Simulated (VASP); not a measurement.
# Gap, carriers and strain in BeSe (F-43m), part 2 of 3

Aim: the gap of BeSe, the masses at its band edges and their response to strain. The start is a cell from a database of measured crystal structures.

VASP 6.6.1, plane waves and PAW; the level of theory is named at each step.

So far, least gap on mesh and path (eV): step 3 (bands on a dense mesh, LDA) 2.38; step 5 (bands with spin-orbit coupling, LDA, spin-orbit coupling) 2.23.

The database entry behind the starting cell differs from later determinations by our own check (about 1.3 % short), so it need not match the best structure at ambient conditions.

### Step 8. Bands on the mesh of the strain series

The unstrained gap is taken on the mesh of the strained cells, so that mesh errors cancel.

The input, INCAR:

```
SYSTEM = BeSe
PREC = Accurate
ENCUT = 400
EDIFF = 1E-06
NELM = 100
ISMEAR = 0
SIGMA = 0.02
LREAL = .FALSE.
ALGO = Normal
GGA = CA
NBANDS = 16
LORBIT = 11
LWAVE = .FALSE.
LCHARG = .FALSE.
KPAR = 4
ISIF = 2
```

The input, POSCAR:

```
BeSe
1.0
    0.0000000000      2.5350000000      2.5350000000
    2.5350000000      0.0000000000      2.5350000000
    2.5350000000      2.5350000000      0.0000000000
Be Se
1 1
Direct
    0.0000000000      0.0000000000      0.0000000000
    0.2500000000      0.2500000000      0.2500000000
```

The input, KPOINTS:

```
Automatic mesh
0
Gamma
10 10 10
0 0 0
```

The input, KPOINTS_OPT:

```
Line mode
16
Line-mode
Reciprocal
  0.00000000   0.00000000   0.00000000 GAMMA
  0.50000000   0.00000000   0.50000000 X

  0.50000000   0.00000000   0.50000000 X
  0.50000000   0.25000000   0.75000000 W

  0.50000000   0.25000000   0.75000000 W
  0.37500000   0.37500000   0.75000000 K

  0.37500000   0.37500000   0.75000000 K
  0.00000000   0.00000000   0.00000000 GAMMA

  0.00000000   0.00000000   0.00000000 GAMMA
  0.50000000   0.50000000   0.50000000 L

  0.50000000   0.50000000   0.50000000 L
  0.62500000   0.25000000   0.62500000 U

  0.62500000   0.25000000   0.62500000 U
  0.50000000   0.25000000   0.75000000 W

  0.50000000   0.25000000   0.75000000 W
  0.50000000   0.50000000   0.50000000 L

  0.50000000   0.50000000   0.50000000 L
  0.37500000   0.37500000   0.75000000 K

  0.62500000   0.25000000   0.62500000 U
  0.50000000   0.00000000   0.50000000 X
```

The projector-augmented-wave data sets are Be and Se (LDA family, release 64).

Run with:

```console
$ mpirun -np 4 vasp_std
```

It took 6.4 s on 4 MPI ranks of Intel Xeon 6975P-C (Granite Rapids), shared host; peak memory 0.55 GiB; 19 s of CPU time.

This step gave:

```
SCF cycles                        : 10
bands                             : 16
irreducible k-points              : 47
free energy (TOTEN)               : -10.01 eV
Fermi energy                      : 3.900 eV
pressure                          : 0.8252 GPa
least gap on mesh and path        : 2.375 eV
least direct gap on mesh and path : 4.517 eV
```

Electronic bands along the path, in eV, zero at the valence-band top; v1 is the highest filled band, c1 the lowest empty one:

```csv
point,v3,v2,v1,c1,c2,c3,c4
Γ,0.00,0.00,0.00,4.52,4.93,4.93,4.93
0.53 of the way,-3.28,-1.89,-1.89,3.51,5.57,8.39,8.39
X,-5.30,-2.83,-2.83,2.38,4.12,11.92,11.92
0.53 of the way,-5.03,-3.40,-3.26,3.80,5.31,9.90,10.51
W,-4.55,-4.08,-3.54,6.06,7.15,7.25,8.26
0.47 of the way,-4.73,-4.19,-2.98,4.68,6.93,8.36,9.27
K,-4.84,-4.31,-2.37,3.59,6.81,9.82,10.22
0.47 of the way,-4.03,-2.55,-0.77,5.35,6.30,6.75,7.96
Γ,0.00,0.00,0.00,4.52,4.93,4.93,4.93
0.47 of the way,-3.30,-0.61,-0.61,4.53,5.81,5.81,8.23
L,-6.01,-1.15,-1.15,4.41,5.90,5.90,9.89
0.47 of the way,-5.67,-2.62,-1.62,4.63,6.70,7.15,9.82
U,-4.84,-4.31,-2.37,3.59,6.81,9.82,10.22
0.47 of the way,-4.75,-4.22,-2.86,4.45,6.91,8.59,9.46
W,-4.55,-4.08,-3.54,6.06,7.15,7.25,8.26
0.53 of the way,-5.55,-2.86,-1.90,5.33,5.70,8.17,9.88
L,-6.01,-1.15,-1.15,4.41,5.90,5.90,9.89
0.47 of the way,-5.67,-2.62,-1.62,4.63,6.70,7.15,9.82
K,-4.84,-4.31,-2.37,3.59,6.81,9.82,10.22
jump to U,-4.84,-4.31,-2.37,3.59,6.81,9.82,10.22
0.47 of the way,-5.16,-3.47,-2.69,2.95,4.87,11.15,11.29
X,-5.30,-2.83,-2.83,2.38,4.12,11.92,11.92
```

Of the projections kept (Be, Se), the largest for each band there; the rest of the weight can lie on other orbitals:

```csv
point,v3,v2,v1,c1,c2,c3,c4
Γ,Se 0.89,Se 0.89,Se 0.89,Se 0.63,Be 0.72,Be 0.72,Be 0.72
X,Se 0.65,Se 0.74,Se 0.74,Be 0.51,Be 0.60,Be 0.59,Be 0.59
W,Se 0.60,Se 0.78,Se 0.70,Se 0.95,Be 0.71,Be 0.63,Se 0.56
K,Se 0.63,Se 0.72,Se 0.75,Be 0.52,Se 0.53,Be 0.54,Be 0.61
Γ,Se 0.89,Se 0.89,Se 0.89,Se 0.63,Be 0.72,Be 0.72,Be 0.72
L,Se 0.65,Se 0.79,Se 0.79,Be 0.57,Be 0.57,Be 0.57,Se 0.53
```

On this path the gap is indirect, 2.38 eV, with the valence top at Γ and the conduction bottom at X. The least direct gap is 4.52 eV.

### Step 9. Strained cell, atoms relaxed, strain hydrostatic -0.5 %

Strain can move atoms inside the cell where symmetry leaves them free, so a relaxation comes before the gap is read.

INCAR, as its differences from that of step 8:

```diff
@@ -10,3 +10,3 @@
 GGA = CA
-NBANDS = 16
+NBANDS = 10
 LORBIT = 11
@@ -15,2 +15,5 @@
 KPAR = 4
+IBRION = 2
+NSW = 30
 ISIF = 2
+EDIFFG = -0.003
```

The input, POSCAR:

```
BeSe
1.0
    0.0000000000      2.5223250000      2.5223250000
    2.5223250000      0.0000000000      2.5223250000
    2.5223250000      2.5223250000      0.0000000000
Be Se
1 1
Direct
    0.0000000000      0.0000000000      0.0000000000
    0.2500000000      0.2500000000      0.2500000000
```

KPOINTS is that of step 8.

Run with:

```console
$ mpirun -np 4 vasp_std
```

The job ended after 2.8 s (4 MPI ranks; peak memory 0.47 GiB; 6 s of CPU time).

The forces vanish from the start, and no atom moves.

Numbers from this step:

```yaml
scf_cycles: 11
bands: 10
free_energy_toten: -10.00 eV
fermi_energy: 4.051 eV
pressure: 2.203 GPa
gap_on_the_k_mesh: 2.341 eV
least_direct_gap_on_the_k_mesh: 4.632 eV
```

### Step 10. Bands of the strained cell, strain hydrostatic -0.5 %

The gap is read at the strained, relaxed geometry.

INCAR, as its differences from that of step 9:

```diff
@@ -10,3 +10,3 @@
 GGA = CA
-NBANDS = 10
+NBANDS = 16
 LORBIT = 11
@@ -15,5 +15,2 @@
 KPAR = 4
-IBRION = 2
-NSW = 30
 ISIF = 2
-EDIFFG = -0.003
```

POSCAR is that of step 9.

KPOINTS is that of step 9.

KPOINTS_OPT is that of step 8.

Run with:

```console
$ mpirun -np 4 vasp_std
```

It took 6.8 s on 4 MPI ranks; peak memory 0.57 GiB.

This step gave:

| Property | Result |
| --- | --- |
| SCF cycles | 10 |
| bands | 16 |
| Fermi energy | 4.083 eV |
| pressure | 2.197 GPa |
| least gap on mesh and path | 2.341 eV |
| least direct gap on mesh and path | 4.632 eV |

The electronic bands at the labelled points (eV, zero at the valence-band top; v1 is the highest filled band, c1 the lowest empty one):

```csv
point,v3,v2,v1,c1,c2,c3,c4
Γ,0.00,0.00,0.00,4.63,4.93,4.93,4.93
0.47 of the way,-2.82,-1.66,-1.66,3.72,6.00,7.82,7.82
X,-5.38,-2.89,-2.89,2.34,4.11,12.05,12.05
0.53 of the way,-5.10,-3.47,-3.33,3.79,5.32,9.99,10.61
W,-4.62,-4.17,-3.62,6.08,7.20,7.25,8.35
0.47 of the way,-4.80,-4.28,-3.04,4.68,6.95,8.43,9.35
K,-4.91,-4.39,-2.42,3.57,6.84,9.90,10.33
0.53 of the way,-3.62,-2.17,-0.58,5.36,5.99,6.49,7.88
Γ,0.00,0.00,0.00,4.63,4.93,4.93,4.93
0.53 of the way,-3.91,-0.74,-0.74,4.56,5.92,5.92,8.85
L,-6.11,-1.17,-1.17,4.47,5.90,5.90,9.93
0.47 of the way,-5.76,-2.67,-1.65,4.64,6.76,7.17,9.89
U,-4.91,-4.39,-2.42,3.57,6.84,9.90,10.33
0.47 of the way,-4.82,-4.30,-2.92,4.44,6.93,8.65,9.55
W,-4.62,-4.17,-3.62,6.08,7.20,7.25,8.35
0.47 of the way,-5.51,-3.22,-2.16,5.40,5.85,8.80,9.75
L,-6.11,-1.17,-1.17,4.47,5.90,5.90,9.93
0.53 of the way,-5.66,-2.98,-1.77,4.49,7.19,7.51,9.58
K,-4.91,-4.39,-2.42,3.57,6.84,9.90,10.33
jump to U,-4.91,-4.39,-2.42,3.57,6.84,9.90,10.33
0.47 of the way,-5.24,-3.54,-2.75,2.92,4.87,11.26,11.41
X,-5.38,-2.89,-2.89,2.34,4.11,12.05,12.05
```

Of the projections kept (Be, Se), the largest for each band there; the rest of the weight can lie on other orbitals:

```csv
point,v3,v2,v1,c1,c2,c3,c4
Γ,Se 0.89,Se 0.89,Se 0.89,Se 0.64,Be 0.71,Be 0.71,Be 0.71
X,Se 0.65,Se 0.73,Se 0.73,Be 0.50,Be 0.60,Be 0.59,Be 0.59
W,Se 0.60,Se 0.78,Se 0.69,Se 0.95,Be 0.71,Be 0.62,Se 0.56
K,Se 0.63,Se 0.72,Se 0.74,Be 0.52,Se 0.53,Be 0.54,Be 0.61
Γ,Se 0.89,Se 0.89,Se 0.89,Se 0.64,Be 0.71,Be 0.71,Be 0.71
L,Se 0.65,Se 0.79,Se 0.79,Be 0.56,Be 0.57,Be 0.56,Se 0.52
```

The path shows an indirect gap of 2.34 eV (valence top at Γ, conduction bottom at X). The least direct gap is 4.63 eV.

### Step 11. Strained cell, atoms relaxed, strain hydrostatic 0.5 %

INCAR, as its differences from that of step 10:

```diff
@@ -10,3 +10,3 @@
 GGA = CA
-NBANDS = 16
+NBANDS = 10
 LORBIT = 11
@@ -15,2 +15,5 @@
 KPAR = 4
+IBRION = 2
+NSW = 30
 ISIF = 2
+EDIFFG = -0.003
```

The input, POSCAR:

```
BeSe
1.0
    0.0000000000      2.5476750000      2.5476750000
    2.5476750000      0.0000000000      2.5476750000
    2.5476750000      2.5476750000      0.0000000000
Be Se
1 1
Direct
    0.0000000000      0.0000000000      0.0000000000
    0.2500000000      0.2500000000      0.2500000000
```

KPOINTS is that of step 10.

Run with:

```console
$ mpirun -np 4 vasp_std
```

Run time: 3 s. Hardware: 4 MPI ranks; peak memory 0.46 GiB; 6.2 s of CPU time.

The forces vanish from the start, and no atom moves.

### Step 12. Bands of the strained cell, strain hydrostatic 0.5 %

INCAR, as its differences from that of step 11:

```diff
@@ -10,3 +10,3 @@
 GGA = CA
-NBANDS = 10
+NBANDS = 16
 LORBIT = 11
@@ -15,5 +15,2 @@
 KPAR = 4
-IBRION = 2
-NSW = 30
 ISIF = 2
-EDIFFG = -0.003
```

POSCAR is that of step 11.

KPOINTS is that of step 11.

KPOINTS_OPT is that of step 10.

Run with:

```console
$ mpirun -np 4 vasp_std
```

Run time: 7 s. Hardware: 4 MPI ranks; peak memory 0.52 GiB; 20 s of CPU time.

The electronic bands at the labelled points (eV, zero at the valence-band top; v1 is the highest filled band, c1 the lowest empty one):

```csv
point,v3,v2,v1,c1,c2,c3,c4
Γ,0.00,0.00,0.00,4.40,4.94,4.94,4.94
0.47 of the way,-2.76,-1.59,-1.59,3.75,5.94,7.72,7.72
X,-5.22,-2.77,-2.77,2.41,4.13,11.80,11.80
0.47 of the way,-5.01,-3.22,-3.12,3.51,5.05,10.24,10.74
W,-4.49,-4.00,-3.47,6.05,7.10,7.25,8.18
0.53 of the way,-4.68,-4.13,-2.80,4.45,6.88,8.52,9.38
K,-4.77,-4.22,-2.32,3.61,6.79,9.75,10.11
0.47 of the way,-3.97,-2.50,-0.75,5.31,6.29,6.70,7.88
Γ,0.00,0.00,0.00,4.40,4.94,4.94,4.94
0.47 of the way,-3.25,-0.60,-0.60,4.48,5.80,5.80,8.13
L,-5.91,-1.12,-1.12,4.36,5.90,5.90,9.85
0.47 of the way,-5.57,-2.57,-1.59,4.63,6.65,7.12,9.75
U,-4.77,-4.22,-2.32,3.61,6.79,9.75,10.11
0.53 of the way,-4.66,-4.11,-2.92,4.68,6.91,8.30,9.19
W,-4.49,-4.00,-3.47,6.05,7.10,7.25,8.18
0.47 of the way,-5.33,-3.11,-2.07,5.41,5.77,8.64,9.60
L,-5.91,-1.12,-1.12,4.36,5.90,5.90,9.85
0.53 of the way,-5.47,-2.88,-1.69,4.49,7.06,7.45,9.45
K,-4.77,-4.22,-2.32,3.61,6.79,9.75,10.11
jump to U,-4.77,-4.22,-2.32,3.61,6.79,9.75,10.11
0.53 of the way,-5.11,-3.27,-2.67,2.87,4.68,11.21,11.30
X,-5.22,-2.77,-2.77,2.41,4.13,11.80,11.80
```

Of the projections kept (Be, Se), the largest for each band there; the rest of the weight can lie on other orbitals:

```csv
point,v3,v2,v1,c1,c2,c3,c4
Γ,Se 0.89,Se 0.89,Se 0.89,Se 0.62,Be 0.72,Be 0.72,Be 0.72
X,Se 0.65,Se 0.74,Se 0.74,Be 0.52,Be 0.60,Be 0.59,Be 0.59
W,Se 0.60,Se 0.78,Se 0.70,Se 0.94,Be 0.72,Be 0.63,Se 0.56
K,Se 0.63,Se 0.73,Se 0.75,Be 0.53,Se 0.53,Be 0.54,Be 0.61
Γ,Se 0.89,Se 0.89,Se 0.89,Se 0.62,Be 0.72,Be 0.72,Be 0.72
L,Se 0.65,Se 0.80,Se 0.80,Be 0.57,Be 0.57,Be 0.57,Se 0.54
```

On this path the gap is indirect, 2.41 eV, with the valence top at Γ and the conduction bottom at X. The least direct gap is 4.40 eV.

### Step 13. Strained cell, atoms relaxed, strain along x -0.5 %

INCAR, as its differences from that of step 12:

```diff
@@ -10,3 +10,3 @@
 GGA = CA
-NBANDS = 16
+NBANDS = 10
 LORBIT = 11
@@ -15,2 +15,5 @@
 KPAR = 4
+IBRION = 2
+NSW = 30
 ISIF = 2
+EDIFFG = -0.003
```

The input, POSCAR:

```
BeSe
1.0
    0.0000000000      2.5350000000      2.5350000000
    2.5223250000      0.0000000000      2.5350000000
    2.5223250000      2.5350000000      0.0000000000
Be Se
1 1
Direct
    0.0000000000      0.0000000000      0.0000000000
    0.2500000000      0.2500000000      0.2500000000
```

KPOINTS is that of step 12.

Run with:

```console
$ mpirun -np 4 vasp_std
```

Elapsed: 3.8 s, on 4 MPI ranks; peak memory 0.53 GiB; 9.3 s of CPU time.

The run keeps the 8 symmetry operations of its start, so it cannot find a distortion of lower symmetry.

The forces vanish from the start, and no atom moves.

### Step 14. Bands of the strained cell, strain along x -0.5 %

INCAR, as its differences from that of step 13:

```diff
@@ -10,3 +10,3 @@
 GGA = CA
-NBANDS = 10
+NBANDS = 16
 LORBIT = 11
@@ -15,5 +15,2 @@
 KPAR = 4
-IBRION = 2
-NSW = 30
 ISIF = 2
-EDIFFG = -0.003
```

POSCAR is that of step 13.

KPOINTS is that of step 13.

The input, KPOINTS_OPT:

```
Line mode
16
Line-mode
Reciprocal
  0.00000000   0.00000000   0.00000000 GAMMA
  0.50000000   0.00000000   0.50000000 X

  0.50000000   0.00000000   0.50000000 X
  0.75251888   0.25251888   0.50000000 Y

  0.75251888   0.25251888   0.50000000 Y
  0.75251888   0.37625944   0.37625944 S

  0.75251888   0.37625944   0.37625944 S
  0.00000000   0.00000000   0.00000000 GAMMA

  0.00000000   0.00000000   0.00000000 GAMMA
  0.00000000  -0.50000000  -0.50000000 Z

  0.00000000  -0.50000000  -0.50000000 Z
  0.24748112  -0.37625944  -0.37625944 S1

  0.24748112  -0.37625944  -0.37625944 S1
  0.50000000   0.00000000   0.00000000 N

  0.50000000   0.00000000   0.00000000 N
  0.50000000  -0.25000000   0.25000000 P

  0.50000000  -0.25000000   0.25000000 P
  0.24748112  -0.50000000  -0.25251888 Y1

  0.24748112  -0.50000000  -0.25251888 Y1
  0.00000000  -0.50000000  -0.50000000 Z

  0.50000000   0.00000000   0.50000000 X
  0.50000000  -0.25000000   0.25000000 P
```

Run with:

```console
$ mpirun -np 4 vasp_std
```

Run time: 8.6 s. Hardware: 4 MPI ranks; peak memory 0.64 GiB; 28 s of CPU time.

The run ends at a pressure of 1.27 GPa.

### Step 15. Strained cell, atoms relaxed, strain along x 0.5 %

INCAR, as its differences from that of step 14:

```diff
@@ -10,3 +10,3 @@
 GGA = CA
-NBANDS = 16
+NBANDS = 10
 LORBIT = 11
@@ -15,2 +15,5 @@
 KPAR = 4
+IBRION = 2
+NSW = 30
 ISIF = 2
+EDIFFG = -0.003
```

The input, POSCAR:

```
BeSe
1.0
    0.0000000000      2.5350000000      2.5350000000
    2.5476750000      0.0000000000      2.5350000000
    2.5476750000      2.5350000000      0.0000000000
Be Se
1 1
Direct
    0.0000000000      0.0000000000      0.0000000000
    0.2500000000      0.2500000000      0.2500000000
```

KPOINTS is that of step 14.

Run with:

```console
$ mpirun -np 4 vasp_std
```

It took 3.8 s on 4 MPI ranks; peak memory 0.5 GiB; 9.8 s of CPU time.

The forces vanish from the start, and no atom moves.

### Step 16. Bands of the strained cell, strain along x 0.5 %

INCAR, as its differences from that of step 15:

```diff
@@ -10,3 +10,3 @@
 GGA = CA
-NBANDS = 10
+NBANDS = 16
 LORBIT = 11
@@ -15,5 +15,2 @@
 KPAR = 4
-IBRION = 2
-NSW = 30
 ISIF = 2
-EDIFFG = -0.003
```

POSCAR is that of step 15.

KPOINTS is that of step 15.

The input, KPOINTS_OPT:

```
Line mode
16
Line-mode
Reciprocal
  0.00000000   0.00000000   0.00000000 GAMMA
  0.50000000   0.00000000   0.50000000 X

  0.50000000   0.00000000   0.50000000 X
  0.25248137  -0.24751863   0.50000000 Y

  0.25248137  -0.24751863   0.50000000 Y
  0.00000000  -0.37375931   0.37375931 S

  0.00000000  -0.37375931   0.37375931 S
  0.00000000   0.00000000   0.00000000 GAMMA

  0.00000000   0.00000000   0.00000000 GAMMA
  0.00000000   0.50000000   0.50000000 Z

  0.00000000   0.50000000   0.50000000 Z
  0.00000000   0.37375931   0.62624069 S1

  0.00000000   0.37375931   0.62624069 S1
  0.00000000   0.00000000   0.50000000 N

  0.00000000   0.00000000   0.50000000 N
  0.50000000   0.25000000   0.75000000 P

  0.50000000   0.25000000   0.75000000 P
  0.25248137   0.50000000   0.75248137 Y1

  0.25248137   0.50000000   0.75248137 Y1
  0.00000000   0.50000000   0.50000000 Z

  0.50000000   0.00000000   0.50000000 X
  0.50000000   0.25000000   0.75000000 P
```

Run with:

```console
$ mpirun -np 4 vasp_std
```

Elapsed: 8.8 s, on 4 MPI ranks; peak memory 0.61 GiB.

Within 0.02 Å the cell has space group F-43m; at a tight tolerance a small distortion makes it I-4m2.

### Step 17. Deformation of the gap

This step: gap under strain, LDA; plane waves and PAW (VASP 6.6.1).

The slopes are differences of the gaps above.

No new run; the numbers come from the runs before.

Linear strain along the axis, or along all three, without spin-orbit coupling; gaps are the least on mesh and path; a direction without two finished runs is left out; the two slopes differ by curvature, or where strain splits an edge or moves it to another point. Gap under strain:

```csv
strain,gap at -0.5 % (eV),gap unstrained (eV),gap at +0.5 % (eV),slope under compression (eV per unit strain),slope under tension (eV per unit strain)
hydrostatic,2.341,2.375,2.409,6.8,6.66
along x,2.321,2.375,2.365,10.9,-2.04
```

[end of part 2 of 3]

[Lines on the potential files, build, host, timing and source positions are cut from VASP's logs without a mark.]

[Logs are printed without paths, hosts, clocks, repeated set-up lines and the standing remarks that a program may print on its own settings, such as how far it seeks lower states.]

[Hosts, paths, dates, database ids (printed as entryN), source tags and the programs' standing remarks are cut or masked in the printed files.]

[In band tables of VASP the shares of atoms and orbitals are scaled to a sum of 1 inside the atoms' spheres.]

[Gaps and slopes under strain along one axis are those of the sampled path and mesh points; where strain splits equal valleys, another of them can be the edge.]
